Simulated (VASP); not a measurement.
# CsGdO3 (Pm-3m) in VASP: single point with PBEsol

Aim: the single point of CsGdO3 with PBEsol.

Everything below comes from runs of VASP 6.6.1. Logs are shortened: lines on timing, memory, paths and dates and some standing lists are left out, and cuts for length are marked.

**1. The cell of the first run**

Symmetry: Pm-3m, No. 221, cubic system. Conventional cell: a = 4.545 Å, b = 4.545 Å, c = 4.545 Å, α = 90.00°, β = 90.00°, γ = 90.00°. Cs (site symmetry m-3m) has 12 O at 3.21 Å and 8 Gd at 3.94 Å within 4.2 Å. Gd (site symmetry m-3m) has 6 O at 2.27 Å within 3.0 Å. Within 3.0 Å of O (site symmetry 4/mmm) lie 2 Gd at 2.27 Å.

**2. Single point, PBEsol, collinear spin, ferromagnetic start**

INCAR reads:

```
PREC = Accurate ; ENCUT = 520
EDIFF = 1E-7 ; ISMEAR = -1
SIGMA = 0.1 ; LREAL = False
LASPH = True ; NELM = 150
ALGO = Normal ; ISIF = 2
LWAVE = False ; LCHARG = True
ISPIN = 2 ; MAGMOM = 0 7 0 0 0
LORBIT = 11 ; LMAXMIX = 6
GGA = PS ; LELF = True
LVHAR = True ; NBANDS = 34
```

KPOINTS reads:

```
regular mesh
0
Gamma
  8 8 8
```

POSCAR reads:

```
CsGdO3
1.0
    4.5454550000      0.0000000000      0.0000000000
    0.0000000000      4.5454550000      0.0000000000
    0.0000000000      0.0000000000      4.5454550000
Cs Gd O
1 1 3
Direct
    0.0000000000      0.0000000000      0.0000000000
    0.5000000000      0.5000000000      0.5000000000
    0.5000000000      0.5000000000      0.0000000000
    0.5000000000      0.0000000000      0.5000000000
    0.0000000000      0.5000000000      0.5000000000
```

Potentials or basis: VASP PAW PBE potentials, release 64 (Cs_sv, Gd, O).

Run with:

```bash
$ cat potpaw_PBE.64/Cs_sv/POTCAR potpaw_PBE.64/Gd/POTCAR potpaw_PBE.64/O/POTCAR > POTCAR
$ mpirun -np 1 vasp_std > vasp.out
```

OUTCAR:

```text
PREC = Accurate
   ENCUT = 520
   EDIFF = 1E-7
   ISMEAR = -1
   LREAL = False
   LASPH = True
   NELM = 150
   ISIF = 2
   ISPIN = 2
   LORBIT = 11
   GGA = PS

 ion  position               nearest neighbor table
   1  0.000  0.000  0.000-
   2  0.500  0.500  0.500-   3 2.27   4 2.27   5 2.27   3 2.27   4 2.27   5 2.27
   3  0.500  0.500  0.000-   2 2.27   2 2.27
   4  0.500  0.000  0.500-   2 2.27   2 2.27
   5  0.000  0.500  0.500-   2 2.27   2 2.27

  LATTYP: Found a simple cubic cell.
 ALAT       =     4.5454550000

  Lattice vectors:

 A1 = (   4.5454550000,   0.0000000000,   0.0000000000)
 A2 = (   0.0000000000,   4.5454550000,   0.0000000000)
 A3 = (   0.0000000000,   0.0000000000,   4.5454550000)

Analysis of symmetry for initial positions (statically):
=====================================================================
 Subroutine PRICEL returns:
 Original cell was already a primitive cell.

 Routine SETGRP: Setting up the symmetry group for a
 simple cubic supercell.

 Subroutine GETGRP returns: Found 48 space group operations
 (whereof 48 operations were pure point group operations)
 out of a pool of 48 trial point group operations.

The static configuration has the point symmetry O_h .

Analysis of symmetry for dynamics (positions and initial velocities):
=====================================================================
 Subroutine PRICEL returns:
 Original cell was already a primitive cell.

 Routine SETGRP: Setting up the symmetry group for a
 simple cubic supercell.

 Subroutine GETGRP returns: Found 48 space group operations
 (whereof 48 operations were pure point group operations)
 out of a pool of 48 trial point group operations.

The dynamic configuration has the point symmetry O_h .

Analysis of structural, dynamic, and magnetic symmetry:
=====================================================================
 Subroutine PRICEL returns:
 Original cell was already a primitive cell.

 Routine SETGRP: Setting up the symmetry group for a
 simple cubic supercell.

 Subroutine GETGRP returns: Found 48 space group operations
 (whereof 48 operations were pure point group operations)
 out of a pool of 48 trial point group operations.

The overall configuration has the point symmetry O_h .

 Subroutine INISYM returns: Found 48 space group operations
 (whereof 48 operations are pure point group operations),
 and found     1 'primitive' translations

----------------------------------------------------------------------------------------

                                     Primitive cell

  volume of cell :      93.9144

  direct lattice vectors                    reciprocal lattice vectors
     4.545455000  0.000000000  0.000000000     0.219999978  0.000000000  0.000000000
     0.000000000  4.545455000  0.000000000     0.000000000  0.219999978  0.000000000
     0.000000000  0.000000000  4.545455000     0.000000000  0.000000000  0.219999978

  length of vectors
     4.545455000  4.545455000  4.545455000     0.219999978  0.219999978  0.219999978

  position of ions in fractional coordinates (direct lattice)
     0.000000000  0.000000000  0.000000000
     0.500000000  0.500000000  0.500000000
     0.500000000  0.500000000  0.000000000
     0.500000000  0.000000000  0.500000000
     0.000000000  0.500000000  0.500000000

  ion indices of the primitive-cell ions
   primitive index   ion index
                 1           1
                 2           2
                 3           3
                 4           4
                 5           5

----------------------------------------------------------------------------------------

 KPOINTS: regular mesh

Automatic generation of k-mesh.
 Grid dimensions read from file:
 generate k-points for:    8    8    8

 Generating k-lattice:

  Cartesian coordinates                     Fractional coordinates (reciprocal lattice)
     0.027499997  0.000000000  0.000000000     0.125000000  0.000000000  0.000000000
     0.000000000  0.027499997  0.000000000     0.000000000  0.125000000  0.000000000
     0.000000000  0.000000000  0.027499997     0.000000000  0.000000000  0.125000000

  Length of vectors
     0.027499997  0.027499997  0.027499997

  Shift w.r.t. Gamma in fractional coordinates (k-lattice)
     0.000000000  0.000000000  0.000000000

 Subroutine IBZKPT returns following result:
 ===========================================

 Found     35 irreducible k-points:

 Following reciprocal coordinates:
            Coordinates               Weight
  0.000000  0.000000  0.000000      1.000000
  0.125000  0.000000  0.000000      6.000000
  0.250000  0.000000  0.000000      6.000000
  0.375000  0.000000  0.000000      6.000000
  0.500000  0.000000  0.000000      3.000000
  0.125000  0.125000  0.000000     12.000000
[... 16 lines left out ...]
  0.375000  0.375000  0.125000     24.000000
  0.500000  0.375000  0.125000     24.000000
 [... further k-points ...]
   k-points           NKPTS =     35   k-points in BZ     NKDIM =     35   number of bands    NBANDS=     34
   number of dos      NEDOS =    301   number of ions     NIONS =      5
   total plane-waves  NPLWV =  46656
   dimension x,y,z NGX =    36 NGY =   36 NGZ =   36
   dimension x,y,z NGXF=    72 NGYF=   72 NGZF=   72
   ions per type =               1   1   3
   NGX,Y,Z   is equivalent  to a cutoff of  13.17, 13.17, 13.17 a.u.
   NGXF,Y,Z  is equivalent  to a cutoff of  26.33, 26.33, 26.33 a.u.
 SYSTEM =  unknown system
   PREC   = accura    normal or accurate (medium, high low for compatibility)
   ISTART =      0    job   : 0-new  1-cont  2-samecut
   ICHARG =      2    charge: 1-file 2-atom 10-const
   ISPIN  =      2    spin polarized calculation?
   LNONCOLLINEAR =      F non collinear calculations
   LSORBIT =      F    spin-orbit coupling
   LASPH  =      T    aspherical Exc in radial PAW
   ENCUT  =  520.0 eV  38.22 Ry    6.18 a.u.   8.45  8.45  8.45*2*pi/ulx,y,z
   NELM   =    150;   NELMIN=  2; NELMDL= -5     # of ELM steps
   EDIFF  = 0.1E-06   stopping-criterion for ELM
   LREAL  =      F    real-space projection
   EDIFFG = 0.1E-05   stopping-criterion for IOM
   NSW    =      0    number of steps for IOM
   IBRION =     -1    ionic relax: 0-MD 1-quasi-New 2-CG
   NFREE  =      0    steps in history (QN), initial steepest desc. (CG)
   ISIF   =      2    stress and relaxation
   ISYM   =      2    0-nonsym 1-usesym 2-fastsym
   POTIM  = 0.5000    time-step for ionic-motion
   TEBEG  =    0.0;   TEEND  =   0.0 temperature during run
   PSTRESS=    0.0 pullay stress
   NELECT =      45.0000    total number of electrons
   NUPDOWN=      -1.0000    fix difference up-down
   EMIN   =  10.00;   EMAX   =-10.00  energy-range for DOS
   EFERMI =   0.00;   METHOD = LEGACY
   ISMEAR =    -1;   SIGMA  =   0.10  broadening in eV -4-tet -1-fermi 0-gaus
   EFERMI_NEDOS =   21; number of points for ismear=-14 and -15
   IALGO  =     38    algorithm
   IMIX   =      4    mixing-type and parameters
     AMIX     =   0.40;   BMIX     =  1.00
     AMIX_MAG =   1.60;   BMIX_MAG =  1.00
  volume/ion in A,a.u.               =      18.78       126.75
  Fermi-wavevector in a.u.,A,eV,Ry     =   1.281057  2.420846 22.328602  1.641106
  Thomas-Fermi vector in A             =   2.413449
   LORBIT       =     11    0 simple, 1 ext, 2 COOP (PROOUT), +10 PAW based schemes
   GGA     = PS    functional components
   LHFCALC =     F    Hartree Fock is set to
   AEXX    =    0.0000 exact exchange contribution
   IVDW    =     0    specifies the selected vdW correction
   LEPSILON=     F    determine dielectric tensor
   LRPA    =     F    only Hartree local field effects (RPA)
 spin polarized calculation
  energy-cutoff  :      520.00
  volume of cell :       93.91
 maximum number of plane-waves:      2560
 NGX is ok and might be reduce to    36
   NGX = 17   NGY = 17   NGZ = 17

 number of electron      45.0000011 magnetization       5.0006584

 Free energy of the ion-electron system (eV)
  ---------------------------------------------------
  ext. energy  EPLUGINS =         0.00000000
  ---------------------------------------------------
  free energy    TOTEN  =       -38.14539230 eV

  energy without entropy =      -37.97695595  energy(sigma->0) =      -38.06117413

 E-fermi :   0.2633     XC(G=0): -10.0135

 val. band max:        0.2619648424   @ k =   0.3750   0.2500   0.1250
 cond. band min:       0.2690817281   @ k =   0.3750   0.3750   0.2500
 fundamental gap:      0.0071168856
 Fermi energy:         0.2633357635

 spin component 1

 k-point     1 :       0.0000    0.0000    0.0000
  band No.  band energies     occupation
      1     -42.0710      1.00000
      2     -19.5637      1.00000
      3     -19.5637      1.00000
      4     -19.5637      1.00000
      5     -18.7001      1.00000
      6     -15.0853      1.00000
[... 26 lines left out ...]
     33       6.5747      0.00000
     34       9.2401      0.00000
[... 820 lines left out ...]
      4     -19.6274      1.00000
      5     -18.5815      1.00000
      6     -14.9088      1.00000
[... 26 lines left out ...]
     33       9.7159      0.00000
     34       9.8753      0.00000

 [... further k-points ...]

 spin component 2

 k-point     1 :       0.0000    0.0000    0.0000
  band No.  band energies     occupation
      1     -39.0709      1.00000
      2     -18.7285      1.00000
      3     -17.5307      1.00000
      4     -17.5307      1.00000
      5     -17.5307      1.00000
      6     -15.9207      1.00000
[... 26 lines left out ...]
     33       6.5830      0.00000
     34      10.1848      0.00000
[... 820 lines left out ...]
      4     -18.5055      1.00000
      5     -17.7803      1.00000
      6     -15.5970      1.00000
[... 26 lines left out ...]
     33       9.7401      0.00000
     34      10.0268      0.00000

 [... further k-points ...]
[... 5 lines left out ...]
  --------------------------------------------------------------------------------------
  -------------------------------------------------------------------------------------
  Total       -1.9120060     -1.9120060     -1.9120060     -0.0000000     -0.0000000      0.0000000
  in kB      -32.6187826    -32.6187826    -32.6187826     -0.0000000     -0.0000000      0.0000000
  external PRESSURE =     -32.6187826 kB  Pullay stress =       0.0000000 kB

 VOLUME and BASIS-vectors are now :
 -----------------------------------------------------------------------------
  energy-cutoff  :      520.00
  volume of cell :       93.91
      direct lattice vectors                 reciprocal lattice vectors
     4.545455000  0.000000000  0.000000000     0.219999978  0.000000000  0.000000000
     0.000000000  4.545455000  0.000000000     0.000000000  0.219999978  0.000000000
     0.000000000  0.000000000  4.545455000     0.000000000  0.000000000  0.219999978

 POSITION                                       TOTAL-FORCE (eV/Angst)
 -----------------------------------------------------------------------------------
      0.00000      0.00000      0.00000         0.000000      0.000000      0.000000
      2.27273      2.27273      2.27273         0.000000      0.000000      0.000000
      2.27273      2.27273      0.00000         0.000000      0.000000      0.000000
      2.27273      0.00000      2.27273         0.000000      0.000000      0.000000
      0.00000      2.27273      2.27273         0.000000      0.000000      0.000000
 -----------------------------------------------------------------------------------
    total drift:                                0.000000      0.000000      0.000000

  FREE ENERGIE OF THE ION-ELECTRON SYSTEM (eV)
  ---------------------------------------------------
  free  energy   TOTEN  =       -38.1453923035 eV

  energy  without entropy=      -37.9769559469  energy(sigma->0) =      -38.06117413

 total charge

# of ion       s       p       d       f       tot
--------------------------------------------------
    1        1.847   4.690   0.048   0.000   6.585
    2        2.034   5.642   0.519   6.959  15.154
    3        1.577   3.285   0.000   0.000   4.863
    4        1.577   3.285   0.000   0.000   4.863
    5        1.577   3.285   0.000   0.000   4.863
--------------------------------------------------
tot          8.613  20.187   0.567   6.959  36.327

 magnetization (x)

# of ion       s       p       d       f       tot
--------------------------------------------------
    1        0.001  -0.015   0.004   0.000  -0.010
    2       -0.001  -0.087   0.072   6.639   6.623
    3       -0.007  -0.495   0.000   0.000  -0.503
    4       -0.007  -0.495   0.000   0.000  -0.503
    5       -0.007  -0.495   0.000   0.000  -0.503
--------------------------------------------------
tot         -0.022  -1.587   0.076   6.639   5.105
```

Wall time 13 min (1 thread of Intel Xeon Platinum 8488C (Sapphire Rapids), shared host); peak memory 0.38 GiB.

Results:

| Property | Result |
| --- | --- |
| Free energy | -38.1454 eV |
| Pressure | -3.3 GPa |
| Band gap on the k mesh | zero (filled and empty bands overlap) |
| Net moment | 5.00 μB per cell |
| Site moments | Cs -0.01; Gd +6.62; O -0.50 μB |
| Valence electrons inside the program's atomic spheres | Cs 6.58; Gd 15.15; O 4.86 |

Levels at points of the mesh, in eV from the Fermi level:
Spin up:
| k point | band 21 | band 22 | band 23 | band 24 | band 25 | band 26 | band 27 | band 28 | band 29 | band 30 |
| --- | --- | --- | --- | --- | --- | --- | --- | --- | --- | --- |
| (0.00, 0.00, 0.00) | -0.43 | -0.15 | -0.15 | -0.15 | 0.57 | 0.57 | 0.57 | 4.95 | 4.95 | 4.95 |
| (0.50, 0.00, 0.00) | -0.72 | -0.71 | -0.71 | -0.65 | -0.45 | 0.42 | 0.42 | 5.31 | 6.85 | 6.85 |
| (0.50, 0.50, 0.00) | -2.17 | -1.18 | -1.18 | -0.03 | -0.03 | 0.20 | 0.27 | 6.66 | 6.66 | 7.32 |
| (0.50, 0.50, 0.50) | -2.16 | -1.11 | -1.11 | -1.11 | 0.30 | 0.30 | 0.30 | 7.36 | 7.36 | 7.36 |
Spin down:
```csv
k point,band 17,band 18,band 19,band 20,band 21,band 22,band 23,band 24
"(0.00, 0.00, 0.00)",-1.08,-0.94,-0.94,-0.94,2.96,3.14,3.14,3.14
"(0.50, 0.00, 0.00)",-1.45,-1.45,-0.95,-0.95,2.95,3.02,3.02,3.11
"(0.50, 0.50, 0.00)",-1.09,-1.09,-0.96,-0.70,2.97,2.97,2.97,2.97
"(0.50, 0.50, 0.50)",-1.71,-0.68,-0.68,-0.68,2.94,2.96,2.96,2.96
```

Caveat: the cell stands under tension; the PAW data sets were made with another functional, which shifts forces and pressure a little; spin-orbit coupling is left out, which moves the levels of the heavy elements; a cell with one magnetic atom can't hold antiferromagnetic order, which such compounds often take; semilocal functionals describe open f shells poorly, which spoils levels, moments and volumes. With open d or f shells a metallic result of PBEsol can be an artefact of self-interaction; +U or a hybrid may open a gap.
